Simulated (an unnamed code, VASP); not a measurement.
**Si53GeC54 (Ge_Si) in two plane-wave programs**

One calculation is typed for both programs; each brings its own data sets. How far apart do they land? Of the first pair: The structure shown is the start of the unnamed-code relaxation below; VASP solves that cell, so the two are compared at the walk's first step.

Main program and level: unnamed code; plane waves, with VASP 6.6.1 beside it; r2SCAN.

**1. Starting point**

The cell holds 108 atoms: 53 Si, 54 C and 1 Ge. Its edges and angles: a = 9.236 Å, b = 9.236 Å, c = 15.108 Å, α = 90.0°, β = 90.0°, γ = 120.0°. It derives from SiC (SiC (P6_3mc)). Nearest the centre at fractional (0.667, 0.667, 0.500): Ge108 at 0.05 Å, C82 at 1.85 Å, C88 at 1.88 Å, C103 at 1.89 Å, C106 at 1.92 Å, Si47 at 3.05 Å, Si27 at 3.05 Å, Si32 at 3.05 Å. The cell carries charge +1.

**2. The unnamed code: relaxation, r2SCAN**

The unnamed code runs on its PAW soft_1 files.

The two programs are compared at the cell with which this relaxation starts, whose forces are those of its first step.

File input.yaml:

```yaml
crystal:
  lattice:
    - [9.23599493, 0.0, 0.0]
    - [-4.61799746, 7.99860624, 0.0]
    - [0.0, 0.0, 15.1078644]
  atoms:
    - { symbol: Si, position: [0.11111111, 0.22222222, 0.8329854] }
    - { symbol: Si, position: [0.22222222, 0.11111111, 0.3329854] }
[... 2 atom lines left out ...]
    - { symbol: Si, position: [0.0, 0.0, 0.49972248] }
[... 2 atom lines left out ...]
    - { symbol: C, position: [0.0, 0.0, 0.37436694] }
    - { symbol: C, position: [0.11111111, 0.22222222, 0.70799668] }
[... 1 atom line left out ...]
    - { symbol: C, position: [0.22222222, 0.11111111, 0.54152848] }
[... 5 atom lines left out ...]
    - { symbol: Si, position: [0.0, 0.33333333, 0.49972248] }
[... 8 atom lines left out ...]
    - { symbol: Si, position: [0.22222222, 0.77777778, 0.3329854] }
    - { symbol: Si, position: [0.22222222, 0.77777778, 0.66650102] }
[... 1 atom line left out ...]
    - { symbol: Si, position: [0.0, 0.66666667, 0.49972248] }
[... 2 atom lines left out ...]
    - { symbol: C, position: [0.0, 0.66666667, 0.37436694] }
    - { symbol: C, position: [0.11111111, 0.88888889, 0.70799668] }
[... 1 atom line left out ...]
    - { symbol: C, position: [0.22222222, 0.77777778, 0.54152848] }
[... 2 atom lines left out ...]
    - { symbol: Si, position: [0.55555556, 0.11111111, 0.3329854] }
    - { symbol: Si, position: [0.55555556, 0.11111111, 0.66650102] }
[... 1 atom line left out ...]
    - { symbol: Si, position: [0.33333333, 0.0, 0.49972248] }
[... 2 atom lines left out ...]
    - { symbol: C, position: [0.33333333, 0.0, 0.37436694] }
    - { symbol: C, position: [0.44444444, 0.22222222, 0.70799668] }
[... 1 atom line left out ...]
    - { symbol: C, position: [0.55555556, 0.11111111, 0.54152848] }
[... 2 atom lines left out ...]
    - { symbol: Si, position: [0.55555556, 0.44444444, 0.3329854] }
    - { symbol: Si, position: [0.55555556, 0.44444444, 0.66650102] }
[... 3 atom lines left out ...]
    - { symbol: C, position: [0.33333333, 0.33333333, 0.87436694] }
[... 2 atom lines left out ...]
    - { symbol: C, position: [0.55555556, 0.44444444, 0.20799668] }
[... 5 atom lines left out ...]
    - { symbol: Si, position: [0.44444444, 0.88888889, 0.16650102] }
[... 2 atom lines left out ...]
    - { symbol: C, position: [0.33333333, 0.66666667, 0.87436694] }
    - { symbol: C, position: [0.33333333, 0.66666667, 0.37436694] }
[... 1 atom line left out ...]
    - { symbol: C, position: [0.55555556, 0.77777778, 0.20799668] }
[... 3 atom lines left out ...]
    - { symbol: Si, position: [0.88888889, 0.11111111, 0.3329854] }
[... 1 atom line left out ...]
    - { symbol: Si, position: [0.77777778, 0.22222222, 0.16650102] }
[... 2 atom lines left out ...]
    - { symbol: C, position: [0.66666667, 0.0, 0.87436694] }
    - { symbol: C, position: [0.66666667, 0.0, 0.37436694] }
    - { symbol: C, position: [0.77777778, 0.22222222, 0.70799668] }
    - { symbol: C, position: [0.88888889, 0.11111111, 0.20799668] }
[... 2 atom lines left out ...]
    - { symbol: Si, position: [0.77777778, 0.55555556, 0.8329854] }
    - { symbol: Si, position: [0.88888889, 0.44444444, 0.3329854] }
    - { symbol: Si, position: [0.88888889, 0.44444444, 0.66650102] }
    - { symbol: Si, position: [0.77777778, 0.55555556, 0.16650102] }
[... 2 atom lines left out ...]
    - { symbol: C, position: [0.66666667, 0.33333333, 0.87436694] }
[... 2 atom lines left out ...]
    - { symbol: C, position: [0.88888889, 0.44444444, 0.20799668] }
[... 2 atom lines left out ...]
    - { symbol: Si, position: [0.77777778, 0.88888889, 0.8329854] }
    - { symbol: Si, position: [0.88888889, 0.77777778, 0.3329854] }
[... 1 atom line left out ...]
    - { symbol: Si, position: [0.77777778, 0.88888889, 0.16650102] }
[... 2 atom lines left out ...]
    - { symbol: C, position: [0.66666667, 0.66666667, 0.87436694] }
    - { symbol: C, position: [0.66666667, 0.66666667, 0.37436694] }
    - { symbol: C, position: [0.77777778, 0.88888889, 0.70799668] }
    - { symbol: C, position: [0.88888889, 0.77777778, 0.20799668] }
[... 1 atom line left out ...]
    - { symbol: C, position: [0.77777778, 0.88888889, 0.04152848] }
  host:
    repeats: [3, 3, 1]
    atoms:
      - { symbol: Si, position: [0.33333333, 0.66666667, 0.8329854] }
      - { symbol: Si, position: [0.66666667, 0.33333333, 0.3329854] }
      # ... 10 more atoms of the perfect host
total_charge: 1
basis:
  ecutwfc: 500
  xc_grid: 2
hamiltonian:
  xc: r2scan
  pseudopotentials: { kind: paw, paw: { folder: soft_1 } }
kpoints:
  mp_grid: { grid: [1, 1, 1], shift: [0.25, 0.25, 0.25] }
magnetization:
  spin_polarized: true
  initial_magnetization: 1
  spin_locking: { lock_magnetization: hard }
scf:
  occupations: { method: fixed }
  max_iter: 60
output:
  forces: true
  charged_corrections:
    epsilon: [7.09, 7.09, 7.35]
    static_epsilon: [10.43, 10.43, 10.95]
    defect_position: [0.666667, 0.666667, 0.499722]
relax:
  f_tol: 0.02
  max_steps: 80
  random_displacement: { amplitude: 0.05, seed: 9776 }
checkpoint:
  write: "../qp1_M1.relax.run"
  compress: false
  write_wavefunctions: true
  write_every: 100000
```

Run with:

```bash
$ dft run input.yaml --threads 4 --pin off --max-ram 15073MiB --backend cpu --events-out ev --progress --plain --runs-dir out
```

Numbers of over 12 decimals in the logs are rounded to 6 here.

Log:

```text
Warning: This run holds its total moment fixed (magnetization.spin_locking.lock_magnetization: hard) and mixes its density by anderson or broyden (scf.mixing.algorithm, typed or taken by auto). Slabs with a fixed moment have converged under broyden above another state at the same moment, at the default mixing steps and at smaller ones, and under scf.lower_state_search: standard, light or off a state that such a mixer [...]
Engine: dft, aarch64-unknown-linux-gnu
Pseudopotentials: kind: paw
Pseudopotential: Si, paw, valence charge 4, recommended cutoff 500 eV (meta_gga), soft_1/Si.paw
Pseudopotential: C, paw, valence charge 4, recommended cutoff 500 eV (meta_gga), soft_1/C.paw
Pseudopotential: Ge, paw, valence charge 14, recommended cutoff 500 eV (meta_gga), soft_1/Ge.paw
Functional definition: r2SCAN
  parameter k0 = 0.174
  parameter k1 = 0.065
  parameter a1 = 4.9479
  exchange = r2scan_x(k0 = k0, k1 = k1, a1 = a1)
  correlation = r2scan_c
Crystal: 108 atoms, lattice volume = 1116.095 Å³
Basis set: ecut = 500 eV, 28399 PW (Γ), exchange–correlation on 144×144×240 points (8 copies of the dense FFT grid, shifted against one another)
Bands: 329, of which v1, the nominal top of the filled ones, is band 221 counted from 1 (220 counted from 0)
Symmetry: 1 space group operations
k-points: 1
Non-local potential: Si, projectors of the file, l = 0: 2, l = 1: 2, l = 2: 1
Non-local potential: C, projectors of the file, l = 0: 2, l = 1: 2, l = 2: 1
Non-local potential: Ge, projectors of the file, l = 0: 2, l = 1: 2, l = 2: 3, l = 3: 1
PAW form: soft (Blöchl's): semilocal exchange-correlation on the pseudo side does not see the compensation charge
PAW frozen core: Si, regenerated for the run's functional (the file was generated under x = pbe(κ = 0.804, μ = 0.219515), c = pbe(β = 0.066725))
PAW frozen core: C, regenerated for the run's functional (the file was generated under x = pbe(κ = 0.804, μ = 0.219515), c = pbe(β = 0.066725))
PAW frozen core: Ge, regenerated for the run's functional (the file was generated under x = pbe(κ = 0.804, μ = 0.219515), c = pbe(β = 0.066725))
PAW one-centre angular grid: Si, 302 points (default); XC on 160 Gauss nodes
PAW one-centre angular grid: C, 302 points (default); XC on 219 of its mesh's 2255 points in the sphere
PAW one-centre angular grid: Ge, 590 points (default); XC on 160 Gauss nodes
Initial density: superposition of atomic densities (chi_scale 0.1, normalization cell)
Starting moments: Σ|m| = 1 μB on 108 of 108 sites
Initial wavefunctions: pseudopotential atomic-orbital guess
Functional: x = r2scan, c = r2scan; τ floored in thin density (d = 2e-4 eV/Å³)
SCF iter   1: F=—  HF=-51877.866301 eV  |F-HF|=—  |Δ(HF+E_count)|=         —  Δρ=7.26e-2 (↑7.26e-2 ↓7.18e-2)  dr2=2.88e2  dr2_τ=7.44e0  dr2_m=8.54e-3  M=1.000 μB ∫|m|=1.003 μB  β_m=1.20  ethr=3.10e-3  ⟨swp⟩=5.0  Hψ=2238  notcnv=0  defer=210
preconditioner: auto → Resta (q_TF=auto, 2.337 Å⁻¹)  ε∞=3.7  [insulator: Δε(μ)=0.087 eV  Ē_g=14.095 eV  n_scr=244 (ndim 8)  ℏωp=23.3 eV  f_vac=0.000  ε∞_Penn≈3.7]
spin=Collinear: Resta preconditioning applied to the charge; magnetization (m = ρ↑ − ρ↓) channel mixes plain (no charge-response kernel on spin).
SCF iter   2: F=—  HF=-51820.520943 eV  |F-HF|=—  |Δ(HF+E_count)|=    5.73e1  Δρ=4.19e-2 (↑4.19e-2 ↓4.18e-2)  dr2=9.34e1  dr2_τ=3.93e-1  dr2_m=8.20e-4  M=1.000 μB ∫|m|=1.172 μB  β_m=1.20  ethr=3.10e-3  ⟨swp⟩=3.0  Hψ=1119  notcnv=0  defer=212  κ⁻¹=1.0e0(r=1)
SCF iter   3: F=—  HF=-51803.181211 eV  |F-HF|=—  |Δ(HF+E_count)|=    1.73e1  Δρ=1.58e-2 (↑1.57e-2 ↓1.58e-2)  dr2=7.73e0  dr2_τ=3.49e-2  dr2_m=1.00e-3  M=1.000 μB ∫|m|=1.250 μB  β_m=1.20  ethr=3.10e-3  ⟨swp⟩=3.0  Hψ=899  notcnv=0  defer=212  κ⁻¹=6.1e-2(r=2)
SCF iter   4: F=—  HF=-51803.930087 eV  |F-HF|=—  |Δ(HF+E_count)|=   7.49e-1  Δρ=1.04e-2 (↑1.04e-2 ↓1.04e-2)  dr2=2.74e0  dr2_τ=1.49e-2  dr2_m=1.72e-4  M=1.000 μB ∫|m|=1.207 μB  β_m=1.20  ethr=1.75e-3  ⟨swp⟩=2.5  Hψ=1005  notcnv=0  defer=212  κ⁻¹=3.6e-3(r=3)
SCF iter   5: F=—  HF=-51804.389796 eV  |F-HF|=—  |Δ(HF+E_count)|=   4.60e-1  Δρ=1.31e-3 (↑1.23e-3 ↓1.31e-3)  dr2=8.26e-2  dr2_τ=7.98e-4  dr2_m=3.45e-4  M=1.000 μB ∫|m|=1.166 μB  β_m=1.20  ethr=6.21e-4  ⟨swp⟩=3.0  Hψ=888  notcnv=0  defer=212  κ⁻¹=1.4e-4(r=4)
[...]
- { symbol: Si, position: [0.222388, 0.110674, 0.666801] }
    - { symbol: Si, position: [0.110961, 0.222171, 0.166526] }
    - { symbol: Si, position: [0.000417809, 0.00155368, 0.499822] }
    - { symbol: Si, position: [0.000778698, -0.000930612, 0.999776] }
    - { symbol: C, position: [0.00129376, -0.00110179, 0.874458] }
    - { symbol: C, position: [-0.000934818, 0.00107183, 0.374360] }
    - { symbol: C, position: [0.111337, 0.221821, 0.708085] }
    - { symbol: C, position: [0.222053, 0.111171, 0.207954] }
    - { symbol: C, position: [0.221535, 0.111535, 0.541733] }
    - { symbol: C, position: [0.111750, 0.221316, 0.041547] }
    - { symbol: Si, position: [0.112144, 0.554468, 0.833128] }
    - { symbol: Si, position: [0.221460, 0.445423, 0.333057] }
    - { symbol: Si, position: [0.222323, 0.444067, 0.666558] }
    - { symbol: Si, position: [0.110967, 0.555526, 0.166537] }
    - { symbol: Si, position: [-0.000921332, 0.333906, 0.499702] }
    - { symbol: Si, position: [0.00068329, 0.332297, 0.999791] }
    - { symbol: C, position: [0.00124497, 0.332163, 0.874427] }
    - { symbol: C, position: [-0.000958183, 0.334483, 0.374339] }
    - { symbol: C, position: [0.111274, 0.555098, 0.708081] }
    - { symbol: C, position: [0.222047, 0.444552, 0.208016] }
    - { symbol: C, position: [0.221505, 0.445014, 0.541483] }
    - { symbol: C, position: [0.111739, 0.554617, 0.041541] }
    - { symbol: Si, position: [0.112546, 0.888020, 0.833500] }
    - { symbol: Si, position: [0.221488, 0.778841, 0.333013] }
    - { symbol: Si, position: [0.222427, 0.777471, 0.666833] }
    - { symbol: Si, position: [0.111288, 0.888998, 0.166243] }
    - { symbol: Si, position: [0.000602973, 0.667612, 0.499856] }
    - { symbol: Si, position: [0.000721413, 0.665596, 0.999772] }
    - { symbol: C, position: [0.00123576, 0.665444, 0.874438] }
    - { symbol: C, position: [-0.000949071, 0.667906, 0.374381] }
    - { symbol: C, position: [0.112034, 0.888803, 0.708772] }
    - { symbol: C, position: [0.222058, 0.777923, 0.207955] }
    - { symbol: C, position: [0.221604, 0.778440, 0.541760] }
    - { symbol: C, position: [0.111886, 0.888020, 0.041345] }
    - { symbol: Si, position: [0.445357, 0.220889, 0.833520] }
    - { symbol: Si, position: [0.554669, 0.112037, 0.333031] }
    - { symbol: Si, position: [0.555585, 0.110655, 0.666826] }
    - { symbol: Si, position: [0.444167, 0.221907, 0.166232] }
    - { symbol: Si, position: [0.332494, 0.000515583, 0.499854] }
    - { symbol: Si, position: [0.334079, -0.00100991, 0.999824] }
    - { symbol: C, position: [0.334611, -0.00121001, 0.874768] }
    - { symbol: C, position: [0.332387, 0.00112772, 0.374429] }
    - { symbol: C, position: [0.444351, 0.221123, 0.708740] }
    - { symbol: C, position: [0.555292, 0.111152, 0.207964] }
    - { symbol: C, position: [0.554630, 0.111472, 0.541740] }
    - { symbol: C, position: [0.445021, 0.221155, 0.041361] }
    - { symbol: Si, position: [0.445420, 0.554469, 0.833224] }
    - { symbol: Si, position: [0.554247, 0.444461, 0.332062] }
[...]
- { symbol: Si, position: [0.777687, 0.555461, 0.166303] }
    - { symbol: Si, position: [0.665361, 0.332375, 0.499881] }
    - { symbol: Si, position: [0.667364, 0.332263, 0.999773] }
[...]
- { symbol: C, position: [0.887958, 0.445108, 0.541453] }
    - { symbol: C, position: [0.778441, 0.554613, 0.041351] }
    - { symbol: Si, position: [0.778950, 0.887959, 0.833215] }
    - { symbol: Si, position: [0.889065, 0.779282, 0.332079] }
    - { symbol: Si, position: [0.890333, 0.778116, 0.667387] }
    - { symbol: Si, position: [0.777740, 0.888992, 0.166329] }
    - { symbol: Ge, position: [0.666042, 0.666898, 0.499870] }
    - { symbol: Si, position: [0.667340, 0.665648, 0.999762] }
    - { symbol: C, position: [0.667873, 0.665494, 0.874373] }
    - { symbol: C, position: [0.665722, 0.667753, 0.369948] }
    - { symbol: C, position: [0.778052, 0.888524, 0.708113] }
    - { symbol: C, position: [0.889236, 0.778132, 0.207312] }
    - { symbol: C, position: [0.895912, 0.782527, 0.543011] }
    - { symbol: C, position: [0.778452, 0.888011, 0.041364] }
```

Elapsed: 7.5 min, on 4 threads of Arm Neoverse V1, shared host; peak memory 5.4 GiB.

(Part 1 of 2 ends here.)

[Lines on the potential files, build, host, timing and source positions are cut from VASP's logs without a mark.]

[Logs are printed without paths, hosts, clocks, repeated set-up lines and the standing remarks that a program may print on its own settings, such as how far it seeks lower states.]

[Hosts, paths, dates, database ids (printed as entryN), source tags and the programs' standing remarks are cut or masked in the printed files.]

[VASP runs that did not converge can be left out without a line of their own.]
